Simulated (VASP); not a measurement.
# AgS: structure and properties in VASP

What structure does AgS take at this level, and what are its properties? The steps: rough relaxation of the start cell, relaxing cell and atoms (AM05), density, ELF and potential (AM05), bands along the symmetry lines (AM05), total and projected DOS (AM05) and zone-centre phonons (AM05). The cell is invented: it takes the structure of a Materials Project entry for CuS (space group 225 there), with some of its atoms replaced by other elements, volume scaled by an estimate. It may not be a known or stable phase. Left out of this account: 1 further run (relaxation: it shows nothing beyond the runs told).

Main program and level: VASP 6.6.1; AM05; plane waves and PAW (Ag, S); invented cell.

**1. Set-up**

Before any relaxation, the start is as follows. The structure is cubic, space group Fm-3m (No. 225). Conventional cell: a = 5.191 Å, b = 5.191 Å, c = 5.191 Å, α = 90.00°, β = 90.00°, γ = 90.00°. Ag has 6 S at 2.60 Å nearest. S has 6 Ag at 2.60 Å nearest. It derives from CuS. it takes the structure of a Materials Project entry for CuS (space group 225 there), with some of its atoms replaced by other elements, volume scaled by an estimate. Farther neighbours and most contacts between anions are not listed.

**2. Rough relaxation of the start cell**

The start is only an estimate, so a cheap relaxation brings it near a minimum before any careful run. AM05 is built from the electron gas and the surface model, and does well on lattice constants.

INCAR reads:

```
SYSTEM = AgS
PREC = Normal
ENCUT = 400
EDIFF = 1E-05
NELM = 60
ISMEAR = 0
SIGMA = 0.05
LREAL = .FALSE.
ALGO = Fast
GGA = AM
NBANDS = 14
LORBIT = 11
LWAVE = .FALSE.
LCHARG = .FALSE.
IBRION = 2
NSW = 40
ISIF = 3
EDIFFG = -0.04
```

POSCAR reads:

```
AgS
1.0
    0.0000000000      2.5955100000      2.5955100000
    2.5955100000      0.0000000000      2.5955100000
    2.5955100000      2.5955100000      0.0000000000
Ag S
1 1
Direct
    0.0000000000      0.0000000000      0.0000000000
    0.5000000000      0.5000000000      0.5000000000
```

KPOINTS reads:

```
Automatic mesh
0
Gamma
5 5 5
0 0 0
```

PAW data sets: Ag and S (PBE family, release 64).

Run with:

```
> mpirun -np 1 vasp_std
```

The program printed:

```text
[banner, memory and clock lines left out]
running    1 mpi-ranks, on    1 nodes
 distrk:  each k-point on    1 cores,    1 groups
 distr:  one band on    1 cores,    1 groups

 POSCAR found type information on POSCAR AgS
 POSCAR found :  2 types and       2 ions
|                                                                             |
|               ----> ADVICE to this user running VASP <----                  |
|                                                                             |
|     You enforced a specific xc type in the INCAR file but a different       |
|     [... a line on the potential file left out ...]
|     I HOPE YOU KNOW WHAT YOU ARE DOING!                                     |
|                                                                             |

 LDA part: xc-table for (Slater+PW92), standard interpolation
 POSCAR, INCAR and KPOINTS ok, starting setup
 FFT: planning ... GRIDC
 FFT: planning ... GRID_SOFT
 FFT: planning ... GRID
 WAVECAR not read
 entering main loop
       N       E                     dE             d eps       ncg     rms          rms(c)
DAV:   1     0.704813382280E+02    0.70481E+02   -0.69713E+03   312   0.871E+02
DAV:   2    -0.564863537393E+01   -0.76130E+02   -0.70240E+02   340   0.202E+02
DAV:   3    -0.784516470602E+01   -0.21965E+01   -0.21891E+01   340   0.360E+01
DAV:   4    -0.785966495930E+01   -0.14500E-01   -0.14499E-01   322   0.332E+00
DAV:   5    -0.785983456112E+01   -0.16960E-03   -0.16960E-03   346   0.344E-01    0.107E+01
RMM:   6    -0.716175351819E+01    0.69808E+00   -0.25914E+00   280   0.122E+01    0.856E+00
RMM:   7    -0.711046166604E+01    0.51292E-01   -0.15110E-01   280   0.311E+00    0.432E+00
RMM:   8    -0.710369520782E+01    0.67665E-02   -0.10444E-02   280   0.816E-01    0.520E-01
RMM:   9    -0.710369215757E+01    0.30502E-05   -0.16049E-03   280   0.310E-01    0.123E-01
RMM:  10    -0.710373768762E+01   -0.45530E-04   -0.24665E-04   280   0.130E-01    0.214E-02
RMM:  11    -0.710374314079E+01   -0.54532E-05   -0.67639E-05   248   0.602E-02
   1 F= -.71037431E+01 E0= -.71000844E+01  d E =-.710374E+01
 curvature:   0.00 expect dE= 0.000E+00 dE for cont linesearch  0.000E+00
 trial: gam= 0.00000 g(F)=  0.232E-61 g(S)=  0.188E-02 ort = 0.000E+00 (trialstep = 0.100E+01)
 search vector abs. value=  0.188E-02
 bond charge predicted
       N       E                     dE             d eps       ncg     rms          rms(c)
DAV:   1    -0.712999888127E+01   -0.26261E-01   -0.35504E-01   280   0.680E+00    0.113E+00
RMM:   2    -0.710795946067E+01    0.22039E-01   -0.74120E-02   280   0.227E+00    0.708E-01
RMM:   3    -0.710487411519E+01    0.30853E-02   -0.48322E-03   280   0.506E-01    0.228E-01
RMM:   4    -0.710436354931E+01    0.51057E-03   -0.19257E-03   280   0.333E-01    0.155E-01
RMM:   5    -0.710436947461E+01   -0.59253E-05   -0.25038E-04   280   0.136E-01    0.163E-02
RMM:   6    -0.710437076656E+01   -0.12920E-05   -0.59427E-05   268   0.616E-02
   2 F= -.71043708E+01 E0= -.71006829E+01  d E =-.627626E-03
 trial-energy change:   -0.000628  1 .order   -0.000483   -0.001880    0.000914
 step:   0.7335(harm=  0.6728)  dis= 0.00000  next Energy=    -7.104490 (dE=-0.747E-03)
 reached required accuracy - stopping structural energy minimisation
```

Run time: 2 s. Hardware: 1 MPI rank of AMD EPYC 9R45, shared host; peak memory 0.09 GiB.

The logs omit lines about the potential files and the build; timing stands in the text.

OUTCAR, selected parts (step 2):

```text
ion  position               nearest neighbor table
   1  0.000  0.000  0.000-   2 2.60   2 2.60   2 2.60   2 2.60   2 2.60   2 2.60
   2  0.500  0.500  0.500-   1 2.60   1 2.60   1 2.60   1 2.60   1 2.60   1 2.60

  LATTYP: Found a face centered cubic cell.
 ALAT       =     5.1910200000

 Subroutine GETGRP returns: Found 48 space group operations
 (whereof 48 operations were pure point group operations)

The static configuration has the point symmetry O_h .

 Found     10 irreducible k-points:

   k-points           NKPTS =     10   k-points in BZ     NKDIM =     10   number of bands    NBANDS=     14

   dimension x,y,z NGX =    18 NGY =   18 NGZ =   18
   dimension x,y,z NGXF=    36 NGYF=   36 NGZF=   36

   ENCUT  =  400.0 eV  29.40 Ry    5.42 a.u.   5.99  5.99  5.99*2*pi/ulx,y,z

   NELECT =      17.0000    total number of electrons

 k-points in reciprocal lattice and weights: Automatic mesh
   0.00000000  0.00000000  0.00000000       0.008
   0.20000000  0.00000000  0.00000000       0.064
   0.40000000  0.00000000  0.00000000       0.064
   0.20000000  0.20000000  0.00000000       0.048
   0.40000000  0.20000000  0.00000000       0.192
  -0.40000000  0.20000000  0.00000000       0.192
  -0.20000000  0.20000000  0.00000000       0.096
   0.40000000  0.40000000  0.00000000       0.048
  -0.40000000  0.40000000  0.00000000       0.096
  -0.40000000  0.40000000  0.20000000       0.192

 average (electrostatic) potential at core
       1 -71.7176       2 -84.6763

 E-fermi :   6.6771

 k-point     1 :       0.0000    0.0000    0.0000
  band No.  band energies     occupation
    ...
      5       2.5963      2.00000
      6       2.5963      2.00000
      7       5.8016      2.00000
      8       5.8016      2.00000
      9       5.8016      2.00000
     10       9.6777      0.00000
     11      17.2671      0.00000
     12      17.2671      0.00000
     13      17.2671      0.00000
     14      18.3977      0.00000

 k-point     2 :       0.2000    0.0000    0.0000
  band No.  band energies     occupation
    ...
      5       2.7798      2.00000
      6       2.7798      2.00000
      7       4.4381      2.00000
      8       6.6546      1.47544
      9       6.6546      1.47527
     10      11.4293      0.00000
     11      15.1159      0.00000
     12      16.3067      0.00000
     13      16.3067      0.00000
     14      18.7757      0.00000

 k-point     3 :       0.4000    0.0000    0.0000
  band No.  band energies     occupation
    ...
      3       1.3842      2.00000
      4       1.3842      2.00000
      5       3.1099      2.00000
      6       3.1099      2.00000
      7       3.9989      2.00000
      8       7.8942      0.00000
      9       7.8942      0.00000
     10      11.1260      0.00000
     11      14.0392      0.00000
     12      14.0392      0.00000
    ...

  Total        0.0783847      0.0783847      0.0783847      0.0000000      0.0000000     -0.0000000
  in kB        3.6334528      3.6334528      3.6334528      0.0000000      0.0000000     -0.0000000
  external PRESSURE =       3.6334528 kB  Pullay stress =       0.0000000 kB

  energy-cutoff  :      400.00
  volume of cell :       34.56
      direct lattice vectors                 reciprocal lattice vectors
     0.000000000  2.585417919  2.585417919    -0.193392332  0.193392332  0.193392332
     2.585417919  0.000000000  2.585417919     0.193392332 -0.193392332  0.193392332
     2.585417919  2.585417919  0.000000000     0.193392332  0.193392332 -0.193392332

 POSITION                                       TOTAL-FORCE (eV/Angst)
 -----------------------------------------------------------------------------------
      0.00000      0.00000      0.00000         0.000000      0.000000      0.000000
      2.58542      2.58542      2.58542        -0.000000     -0.000000     -0.000000
 -----------------------------------------------------------------------------------
    total drift:                               -0.000000      0.000000      0.000000

  FREE ENERGIE OF THE ION-ELECTRON SYSTEM (eV)
  ---------------------------------------------------
  free  energy   TOTEN  =        -7.1043707666 eV

  energy  without entropy=       -7.0969950448  energy(sigma->0) =       -7.10068291

 reached required accuracy - stopping structural energy minimisation

 total charge
# of ion       s       p       d       tot
------------------------------------------
    1        0.367   0.327   9.136   9.831
    2        1.358   2.250   0.000   3.608
--------------------------------------------------
tot          1.725   2.577   9.136  13.439

[... 3 further parts left out ...]
```

This run has no spin polarisation. Its electron count is odd, so without a moment it is a metal by construction. The k-mesh is coarse for a metal. This relaxation is a rough one on cheap settings, only to bring the start near its minimum. The PAW data sets were made with PBE, which is usual practice but a small mismatch for other functionals. The run keeps the 48 symmetry operations of its start, so it cannot find a distortion of lower symmetry.

The steps of the relaxation:

| step | energy less that of the first step (eV) | largest force (eV/Å) | pressure (GPa) | volume (Å³) |
| --- | --- | --- | --- | --- |
| 1 | 0.0000 | 0.0000 | -0.74 | 34.97 |
| 2 | -0.0006 | 0.0000 | 0.36 | 34.56 |

```csv
"conventional cell, symmetrised",before,after,change
a (Å),5.191,5.171,-0.4 %
b (Å),5.191,5.171,-0.4 %
c (Å),5.191,5.171,-0.4 %
volume (Å³/atom),17.49,17.28,-1.2 %
```

Final coordinates:

```cif
data_structure
_symmetry_space_group_name_H-M 'P 1'
_symmetry_Int_Tables_number 1
_cell_length_a 3.6563
_cell_length_b 3.6563
_cell_length_c 3.6563
_cell_angle_alpha 60.000
_cell_angle_beta 60.000
_cell_angle_gamma 60.000
_cell_volume 34.56
loop_
_atom_site_label
_atom_site_type_symbol
_atom_site_fract_x
_atom_site_fract_y
_atom_site_fract_z
_atom_site_occupancy
Ag1 Ag 0.00000 0.00000 0.00000 1
S2 S 0.50000 0.50000 0.50000 1
```

Numbers from this step:

| Property | Result |
| --- | --- |
| electrons | 17 |
| bands | 14 |
| irreducible k-points | 10 |
| symmetry operations | 48 |
| free energy (TOTEN) | -7.104 eV |
| energy at zero smearing | -7.101 eV |
| Fermi energy | 6.677 eV |
| pressure | 0.3633 GPa |
| metallic | yes |
| SCF cycles over all ionic steps | 17 |

It ends with forces that vanish by symmetry and a pressure of 0.36 GPa.

**3. Relaxing cell and atoms (AM05)**

Properties are meant for the cell that this level of theory prefers, so cell and atoms are relaxed first (ISIF = 3) until forces and stress are small; EDIFFG sets the threshold.

INCAR reads:

```
SYSTEM = AgS
PREC = Accurate
ENCUT = 400
EDIFF = 1E-06
NELM = 100
ISMEAR = 0
SIGMA = 0.05
LREAL = .FALSE.
ALGO = Normal
GGA = AM
NBANDS = 14
LORBIT = 11
LWAVE = .FALSE.
LCHARG = .FALSE.
IBRION = 2
NSW = 60
ISIF = 3
EDIFFG = -0.01
```

POSCAR reads:

```
AgS
1.0
    0.0000000000      2.5854179191      2.5854179191
    2.5854179191      0.0000000000      2.5854179191
    2.5854179191      2.5854179191      0.0000000000
Ag S
1 1
Direct
    0.0000000000      0.0000000000      0.0000000000
    0.5000000000      0.5000000000      0.5000000000
```

KPOINTS reads:

```
Automatic mesh
0
Gamma
8 8 8
0 0 0
```

Run with:

```
> mpirun -np 1 vasp_std
```

The program printed:

```text
[banner, memory and clock lines left out]
running    1 mpi-ranks, on    1 nodes
 distrk:  each k-point on    1 cores,    1 groups
 distr:  one band on    1 cores,    1 groups

 POSCAR found type information on POSCAR AgS
 POSCAR found :  2 types and       2 ions
 [... a notice as in an earlier step ...]

 LDA part: xc-table for (Slater+PW92), standard interpolation
 POSCAR, INCAR and KPOINTS ok, starting setup
 FFT: planning ... GRIDC
 FFT: planning ... GRID_SOFT
 FFT: planning ... GRID
 WAVECAR not read
 entering main loop
       N       E                     dE             d eps       ncg     rms          rms(c)
DAV:   1     0.636918930104E+02    0.63692E+02   -0.68710E+03   900   0.869E+02
DAV:   2    -0.596599788151E+01   -0.69658E+02   -0.65316E+02   998   0.196E+02
DAV:   3    -0.782541808584E+01   -0.18594E+01   -0.18549E+01   962   0.334E+01
DAV:   4    -0.783687238610E+01   -0.11454E-01   -0.11453E-01   986   0.292E+00
DAV:   5    -0.783699987496E+01   -0.12749E-03   -0.12749E-03  1004   0.303E-01    0.109E+01
DAV:   6    -0.710238201993E+01    0.73462E+00   -0.28190E+00   920   0.246E+01    0.864E+00
DAV:   7    -0.707861431024E+01    0.23768E-01   -0.28209E-01   854   0.615E+00    0.425E+00
DAV:   8    -0.707222341218E+01    0.63909E-02   -0.16099E-02   932   0.113E+00    0.742E-01
DAV:   9    -0.707135353317E+01    0.86988E-03   -0.14540E-03   956   0.595E-01    0.157E-01
DAV:  10    -0.707139052022E+01   -0.36987E-04   -0.48953E-04   854   0.177E-01    0.644E-02
DAV:  11    -0.707137392437E+01    0.16596E-04   -0.43671E-05   956   0.781E-02    0.332E-02
DAV:  12    -0.707137068798E+01    0.32364E-05   -0.91514E-06   908   0.201E-02    0.117E-02
DAV:  13    -0.707137041352E+01    0.27446E-06   -0.10006E-06   658   0.125E-02
   1 F= -.70713704E+01 E0= -.70709831E+01  d E =-.707137E+01
 curvature:   0.00 expect dE= 0.000E+00 dE for cont linesearch  0.000E+00
 trial: gam= 0.00000 g(F)=  0.743E-60 g(S)=  0.157E-03 ort = 0.000E+00 (trialstep = 0.100E+01)
 search vector abs. value=  0.157E-03
 bond charge predicted
       N       E                     dE             d eps       ncg     rms          rms(c)
DAV:   1    -0.707332575776E+01   -0.19551E-02   -0.29438E-02   830   0.196E+00    0.311E-01
DAV:   2    -0.707158218570E+01    0.17436E-02   -0.51725E-03   818   0.102E+00    0.142E-01
DAV:   3    -0.707144680974E+01    0.13538E-03   -0.14695E-04   872   0.124E-01    0.705E-02
DAV:   4    -0.707141960601E+01    0.27204E-04   -0.10050E-04   908   0.724E-02    0.362E-02
DAV:   5    -0.707141773127E+01    0.18747E-05   -0.40071E-06   914   0.161E-02    0.142E-02
DAV:   6    -0.707141694333E+01    0.78794E-06   -0.76876E-07   622   0.770E-03
   2 F= -.70714169E+01 E0= -.70710251E+01  d E =-.465298E-04
 trial-energy change:   -0.000047  1 .order   -0.000046   -0.000157    0.000066
 step:   0.7049(harm=  0.7049)  dis= 0.00000  next Energy=    -7.071426 (dE=-0.554E-04)
 reached required accuracy - stopping structural energy minimisation
```

Elapsed: 6.4 s, on 1 MPI rank; peak memory 0.11 GiB.

Parts of OUTCAR (step 3):

```text
  LATTYP: Found a face centered cubic cell.
 ALAT       =     5.1708358382

The static configuration has the point symmetry O_h .

 Found     29 irreducible k-points:

   k-points           NKPTS =     29   k-points in BZ     NKDIM =     29   number of bands    NBANDS=     14

   dimension x,y,z NGX =    24 NGY =   24 NGZ =   24
   dimension x,y,z NGXF=    48 NGYF=   48 NGZF=   48

   ENCUT  =  400.0 eV  29.40 Ry    5.42 a.u.   5.96  5.96  5.96*2*pi/ulx,y,z

   NELECT =      17.0000    total number of electrons

 E-fermi :   7.0331

 k-point     1 :       0.0000    0.0000    0.0000
  band No.  band energies     occupation
    ...
      5       2.5448      2.00000
      6       2.5448      2.00000
      7       5.7800      2.00000
      8       5.7800      2.00000
      9       5.7800      2.00000
     10       9.6200      0.00000
     11      17.2201      0.00000
     12      17.2201      0.00000
     13      17.2201      0.00000
     14      18.3652      0.00000

 k-point     2 :       0.1250    0.0000    0.0000
  band No.  band energies     occupation
    ...
      5       2.6176      2.00000
      6       2.6176      2.00000
      7       5.0031      2.00000
      8       6.1573      2.00000
      9       6.1573      2.00000
     10      10.5720      0.00000
     11      15.8238      0.00000
     12      16.9894      0.00000
     13      16.9894      0.00000
     14      18.9697      0.00000

  Total       -0.0195189     -0.0195189     -0.0195189     -0.0000000     -0.0000000      0.0000000
  in kB       -0.9017342     -0.9017342     -0.9017342     -0.0000000     -0.0000000      0.0000000
  external PRESSURE =      -0.9017342 kB  Pullay stress =       0.0000000 kB

  energy-cutoff  :      400.00
  volume of cell :       34.68
      direct lattice vectors                 reciprocal lattice vectors
     0.000000000  2.588325071  2.588325071    -0.193175118  0.193175118  0.193175118
     2.588325071 -0.000000000  2.588325071     0.193175118 -0.193175118  0.193175118
     2.588325071  2.588325071  0.000000000     0.193175118  0.193175118 -0.193175118

 POSITION                                       TOTAL-FORCE (eV/Angst)
 -----------------------------------------------------------------------------------
      2.58833      5.17665      2.58833         0.000000      0.000000     -0.000000
      2.58833      2.58833      2.58833         0.000000     -0.000000      0.000000
 -----------------------------------------------------------------------------------
    total drift:                               -0.000000     -0.000000     -0.000000

  FREE ENERGIE OF THE ION-ELECTRON SYSTEM (eV)
  ---------------------------------------------------
  free  energy   TOTEN  =        -7.0714169433 eV

  energy  without entropy=       -7.0706332610  energy(sigma->0) =       -7.07102510

 total charge
# of ion       s       p       d       tot
------------------------------------------
    1        0.367   0.324   9.131   9.823
    2        1.354   2.257   0.000   3.611
--------------------------------------------------
tot          1.721   2.582   9.131  13.434

[... 2 parts as in an earlier step ...]

[... 7 further parts left out ...]
```

Relaxation path:

```
step  energy less that of the first step (eV)  largest force (eV/Å)  pressure (GPa)  volume (Å³)
   1                                   0.0000                0.0000            0.22        34.56
   2                                   0.0000                0.0000           -0.09        34.68
```

```csv
"conventional cell, symmetrised",before,after,change
a (Å),5.171,5.177,+0.1 %
b (Å),5.171,5.177,+0.1 %
c (Å),5.171,5.177,+0.1 %
volume (Å³/atom),17.28,17.34,+0.3 %
```

The relaxed structure:

```xyz
2
Lattice="0.0000 2.5883 2.5883 2.5883 0.0000 2.5883 2.5883 2.5883 0.0000" Properties=species:S:1:pos:R:3 pbc="T T T"
Ag    0.0000    0.0000    0.0000
S     2.5883    2.5883    2.5883
```

Numbers from this step:

```yaml
irreducible_k_points: 29
free_energy_toten: -7.071 eV
energy_at_zero_smearing: -7.071 eV
fermi_energy: 7.033 eV
pressure: -0.09017 GPa
scf_cycles_over_all_ionic_steps: 19
```

It ends with forces that vanish by symmetry and a pressure of -0.09 GPa.

(Continued in part 2 of 3.)

[Lines on the potential files, build, host, timing and source positions are cut from VASP's logs without a mark.]

[Logs are printed without paths, hosts, clocks, repeated set-up lines and the standing remarks that a program may print on its own settings, such as how far it seeks lower states.]

[Hosts, paths, dates, database ids (printed as entryN), source tags and the programs' standing remarks are cut or masked in the printed files.]

[A measured line is paired with the nearest computed mode of its activity, which favours agreement.]

[In band tables of VASP the shares of atoms and orbitals are scaled to a sum of 1 inside the atoms' spheres.]
